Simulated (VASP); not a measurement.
# Ca3GeN (P4/mmm) in VASP: notebook

The runs below take Ca3GeN through single point, with PBEsol.

Program: VASP 6.6.1. These are calculated values, not measurements. Logs are shortened: lines on timing, memory, paths and dates and some standing lists are left out, and cuts for length are marked.

**1. The cell of the first run**

The structure is tetragonal, space group P4/mmm (No. 123). The conventional cell has a = 4.734 Å, b = 4.734 Å, c = 4.850 Å, α = 90.00°, β = 90.00°, γ = 90.00°. Ca (site symmetry mmm) has 2 N at 2.37 Å within 3.1 Å. Ca (site symmetry 4/mmm) has 2 N at 2.42 Å within 3.2 Å. Within 4.4 Å of Ge (site symmetry 4/mmm) lie 12 Ca at 3.35 to 3.39 Å and 8 N at 4.13 Å. N (site symmetry 4/mmm) has 6 Ca at 2.37 to 2.42 Å within 3.1 Å.

**2. Single point, PBEsol (uniaxial strain along c: +2.0 %, then relaxed in part)**

File INCAR:

```
ALGO = Normal
EDIFF = 1E-7
ENCUT = 520
GGA = PS
ISIF = 2
ISMEAR = 0
LASPH = T
LCHARG = T
LELF = T
LREAL = F
LVHAR = T
LWAVE = F
NBANDS = 32
NELM = 80
PREC = Accurate
SIGMA = 0.1
```

File KPOINTS:

```
k-points
0
Gamma
  8 8 8
```

File POSCAR:

```
Ca3GeN
1.0
    4.7335432987      0.0000000000      0.0000000000
    0.0000000000      4.7335432987      0.0000000000
    0.0000000000      0.0000000000      4.8498471253
Ca Ge N
3 1 1
Direct
    0.0000000000      0.5000000000      0.5000000000
    0.5000000000      0.0000000000      0.5000000000
    0.5000000000      0.5000000000      0.0000000000
    0.0000000000      0.0000000000      0.0000000000
    0.5000000000      0.5000000000      0.5000000000
```

Potentials or basis: VASP PAW PBE potentials, release 64 (Ca_sv, Ge_d, N).

Started as:

```bash
cat potpaw_PBE.64/Ca_sv/POTCAR potpaw_PBE.64/Ge_d/POTCAR potpaw_PBE.64/N/POTCAR > POTCAR
mpirun -np 1 vasp_std > vasp.out
```

OUTCAR:

```text
EDIFF = 1E-7
   ENCUT = 520
   GGA = PS
   ISIF = 2
   ISMEAR = 0
   LASPH = T
   LREAL = F
   NELM = 80
   PREC = Accurate

 ion  position               nearest neighbor table
   1  0.000  0.500  0.500-   5 2.37   5 2.37
   2  0.500  0.000  0.500-   5 2.37   5 2.37
   3  0.500  0.500  0.000-   5 2.42   5 2.42
   4  0.000  0.000  0.000-
   5  0.500  0.500  0.500-   1 2.37   2 2.37   2 2.37   1 2.37   3 2.42   3 2.42

  LATTYP: Found a simple tetragonal cell.
 ALAT       =     4.7335432987
 C/A-ratio  =     1.0245701411

  Lattice vectors:

 A1 = (   4.7335432987,   0.0000000000,   0.0000000000)
 A2 = (   0.0000000000,   4.7335432987,   0.0000000000)
 A3 = (   0.0000000000,   0.0000000000,   4.8498471253)

Analysis of symmetry for initial positions (statically):
=====================================================================
 Subroutine PRICEL returns:
 Original cell was already a primitive cell.

 Routine SETGRP: Setting up the symmetry group for a
 simple tetragonal supercell.

 Subroutine GETGRP returns: Found 16 space group operations
 (whereof 16 operations were pure point group operations)
 out of a pool of 16 trial point group operations.

The static configuration has the point symmetry D_4h.

Analysis of symmetry for dynamics (positions and initial velocities):
=====================================================================
 Subroutine PRICEL returns:
 Original cell was already a primitive cell.

 Routine SETGRP: Setting up the symmetry group for a
 simple tetragonal supercell.

 Subroutine GETGRP returns: Found 16 space group operations
 (whereof 16 operations were pure point group operations)
 out of a pool of 16 trial point group operations.

The dynamic configuration has the point symmetry D_4h.

 Subroutine INISYM returns: Found 16 space group operations
 (whereof 16 operations are pure point group operations),
 and found     1 'primitive' translations

----------------------------------------------------------------------------------------

                                     Primitive cell

  volume of cell :     108.6678

  direct lattice vectors                    reciprocal lattice vectors
[... 91 lines left out ...]
   ENCUT  =  520.0 eV  38.22 Ry    6.18 a.u.   8.80  8.80  9.02*2*pi/ulx,y,z
   NELM   =     80;   NELMIN=  2; NELMDL= -5     # of ELM steps
   EDIFF  = 0.1E-06   stopping-criterion for ELM
   LREAL  =      F    real-space projection
   EDIFFG = 0.1E-05   stopping-criterion for IOM
   NSW    =      0    number of steps for IOM
   IBRION =     -1    ionic relax: 0-MD 1-quasi-New 2-CG
   NFREE  =      0    steps in history (QN), initial steepest desc. (CG)
   ISIF   =      2    stress and relaxation
   ISYM   =      2    0-nonsym 1-usesym 2-fastsym
   POTIM  = 0.5000    time-step for ionic-motion
   TEBEG  =    0.0;   TEEND  =   0.0 temperature during run
   PSTRESS=    0.0 pullay stress
   NELECT =      49.0000    total number of electrons
   NUPDOWN=      -1.0000    fix difference up-down
   EMIN   =  10.00;   EMAX   =-10.00  energy-range for DOS
   EFERMI =   0.00;   METHOD = LEGACY
   ISMEAR =     0;   SIGMA  =   0.10  broadening in eV -4-tet -1-fermi 0-gaus
   EFERMI_NEDOS =   21; number of points for ismear=-14 and -15
   IALGO  =     38    algorithm
   IMIX   =      4    mixing-type and parameters
     AMIX     =   0.40;   BMIX     =  1.00
     AMIX_MAG =   1.60;   BMIX_MAG =  1.00
  volume/ion in A,a.u.               =      21.73       146.67
  Fermi-wavevector in a.u.,A,eV,Ry     =   1.255374  2.372314 21.442304  1.575965
  Thomas-Fermi vector in A             =   2.389134
   LORBIT       =      0    0 simple, 1 ext, 2 COOP (PROOUT), +10 PAW based schemes
   GGA     = PS    functional components
   LHFCALC =     F    Hartree Fock is set to
   AEXX    =    0.0000 exact exchange contribution
   IVDW    =     0    specifies the selected vdW correction
   LEPSILON=     F    determine dielectric tensor
   LRPA    =     F    only Hartree local field effects (RPA)
 non-spin polarized calculation
 Gauss-broadening in eV      SIGMA  =   0.10
  energy-cutoff  :      520.00
  volume of cell :      108.67
 maximum number of plane-waves:      2958
 NGX is ok and might be reduce to    36
   NGX = 17   NGY = 17   NGZ = 19

 number of electron      48.9999994 magnetization

 Free energy of the ion-electron system (eV)
  ---------------------------------------------------
  ext. energy  EPLUGINS =         0.00000000
  ---------------------------------------------------
  free energy    TOTEN  =       -23.91200310 eV

  energy without entropy =      -23.89176999  energy(sigma->0) =      -23.90188655

 E-fermi :   3.0638     XC(G=0):  -9.7699

 val. band max:        3.0598216616   @ k =   0.2500   0.0000   0.5000
 cond. band min:       3.0802441198   @ k =   0.3750   0.1250   0.0000
 fundamental gap:      0.0204224582
 Fermi energy:         3.0637531820

 k-point     1 :       0.0000    0.0000    0.0000
  band No.  band energies     occupation
      1     -36.5081      2.00000
      2     -36.3677      2.00000
      3     -36.3099      2.00000
      4     -20.0478      2.00000
      5     -20.0440      2.00000
      6     -20.0336      2.00000
[... 829 lines left out ...]
     31       7.5358      0.00000
     32       7.9196      0.00000

 [... further k-points ...]

------------------------ aborting loop because EDIFF is reached ----------------------------------------

  FORCE on cell =-STRESS in cart. coord.  units (eV):
  Direction    XX          YY          ZZ          XY          YZ          ZX
  --------------------------------------------------------------------------------------
  -------------------------------------------------------------------------------------
  Total        0.1501257      0.1501257     -1.0227142      0.0000000      0.0000000     -0.0000000
  in kB        2.2134253      2.2134253    -15.0787080      0.0000000      0.0000000     -0.0000000
  external PRESSURE =      -3.5506191 kB  Pullay stress =       0.0000000 kB

 VOLUME and BASIS-vectors are now :
 -----------------------------------------------------------------------------
  energy-cutoff  :      520.00
  volume of cell :      108.67
      direct lattice vectors                 reciprocal lattice vectors
     4.733543299  0.000000000  0.000000000     0.211258234  0.000000000  0.000000000
     0.000000000  4.733543299  0.000000000     0.000000000  0.211258234  0.000000000
     0.000000000  0.000000000  4.849847125     0.000000000  0.000000000  0.206192066

 POSITION                                       TOTAL-FORCE (eV/Angst)
 -----------------------------------------------------------------------------------
      0.00000      2.36677      2.42492         0.000000      0.000000      0.000000
      2.36677      0.00000      2.42492         0.000000      0.000000      0.000000
      2.36677      2.36677      0.00000         0.000000      0.000000      0.000000
      0.00000      0.00000      0.00000         0.000000      0.000000      0.000000
      2.36677      2.36677      2.42492         0.000000      0.000000      0.000000
 -----------------------------------------------------------------------------------
    total drift:                                0.000000      0.000000      0.000000

  FREE ENERGIE OF THE ION-ELECTRON SYSTEM (eV)
  ---------------------------------------------------
  free  energy   TOTEN  =       -23.9120031012 eV

  energy  without entropy=      -23.8917699894  energy(sigma->0) =      -23.90188655
```

OSZICAR:

```text
N       E                     dE             d eps       ncg     rms          rms(c)
DAV:   1     0.532515958164E+03    0.53252E+03   -0.23746E+04  5568   0.235E+03
DAV:   2     0.440410609039E+02   -0.48847E+03   -0.47236E+03  4888   0.698E+02
DAV:   3    -0.235789101580E+02   -0.67620E+02   -0.66528E+02  7256   0.167E+02
DAV:   4    -0.281258070769E+02   -0.45469E+01   -0.45194E+01  6616   0.469E+01
DAV:   5    -0.284047218570E+02   -0.27891E+00   -0.27868E+00  8464   0.949E+00    0.115E+01
DAV:   6    -0.242658361989E+02    0.41389E+01   -0.26927E+01  5880   0.173E+01    0.602E+00
DAV:   7    -0.240314338663E+02    0.23440E+00   -0.28162E+00  6160   0.627E+00    0.285E+00
DAV:   8    -0.239175790302E+02    0.11385E+00   -0.66589E-01  6072   0.422E+00    0.629E-01
DAV:   9    -0.239139331084E+02    0.36459E-02   -0.62925E-02  7272   0.128E+00    0.430E-01
DAV:  10    -0.239133972344E+02    0.53587E-03   -0.35954E-02  6432   0.890E-01    0.170E-01
DAV:  11    -0.239119114581E+02    0.14858E-02   -0.85655E-03  6064   0.589E-01    0.835E-02
DAV:  12    -0.239120228183E+02   -0.11136E-03   -0.62334E-04  7032   0.154E-01    0.193E-02
DAV:  13    -0.239120021511E+02    0.20667E-04   -0.13148E-04  6464   0.800E-02    0.696E-03
DAV:  14    -0.239120030268E+02   -0.87569E-06   -0.98928E-06  6768   0.235E-02    0.383E-03
DAV:  15    -0.239120029374E+02    0.89382E-07   -0.15731E-06  5904   0.908E-03    0.174E-03
DAV:  16    -0.239120031494E+02   -0.21199E-06   -0.19955E-07  4440   0.327E-03    0.490E-04
DAV:  17    -0.239120031012E+02    0.48212E-07   -0.53035E-08  3848   0.145E-03
   1 F= -.23912003E+02 E0= -.23901887E+02  d E =-.202331E-01
```

stdout:

```text
POSCAR found type information on POSCAR CaGeN
 POSCAR found :  3 types and       5 ions
 scaLAPACK will be used
 -----------------------------------------------------------------------------
|                                                                             |
|                                                                             |
|     You enforced a specific xc type in the INCAR file but a different       |
|     I HOPE YOU KNOW WHAT YOU ARE DOING!                                     |
|                                                                             |
 -----------------------------------------------------------------------------

 LDA part: xc-table for (Slater+PW92), standard interpolation
 POSCAR, INCAR and KPOINTS ok, starting setup
 FFT: planning ... GRIDC
 FFT: planning ... GRID_SOFT
 FFT: planning ... GRID
 WAVECAR not read
 entering main loop
```

It took 3.4 min on 1 thread of Intel Xeon Platinum 8259CL at 2.50GHz (Skylake/Cascade Lake), shared host; peak memory 0.37 GiB.

Results:

| Property | Result |
| --- | --- |
| Free energy | -23.9120 eV |
| Pressure | -0.4 GPa |
| Band gap on the k mesh | zero (an odd number of electrons rules out a gap without spin polarisation) |

Caveat: the cell differs from its parent crystal (uniaxial strain along c: +2.0 %, then relaxed in part); the PAW data sets were made with another functional, which shifts forces and pressure a little.

(Continued in part 2 of 3.)
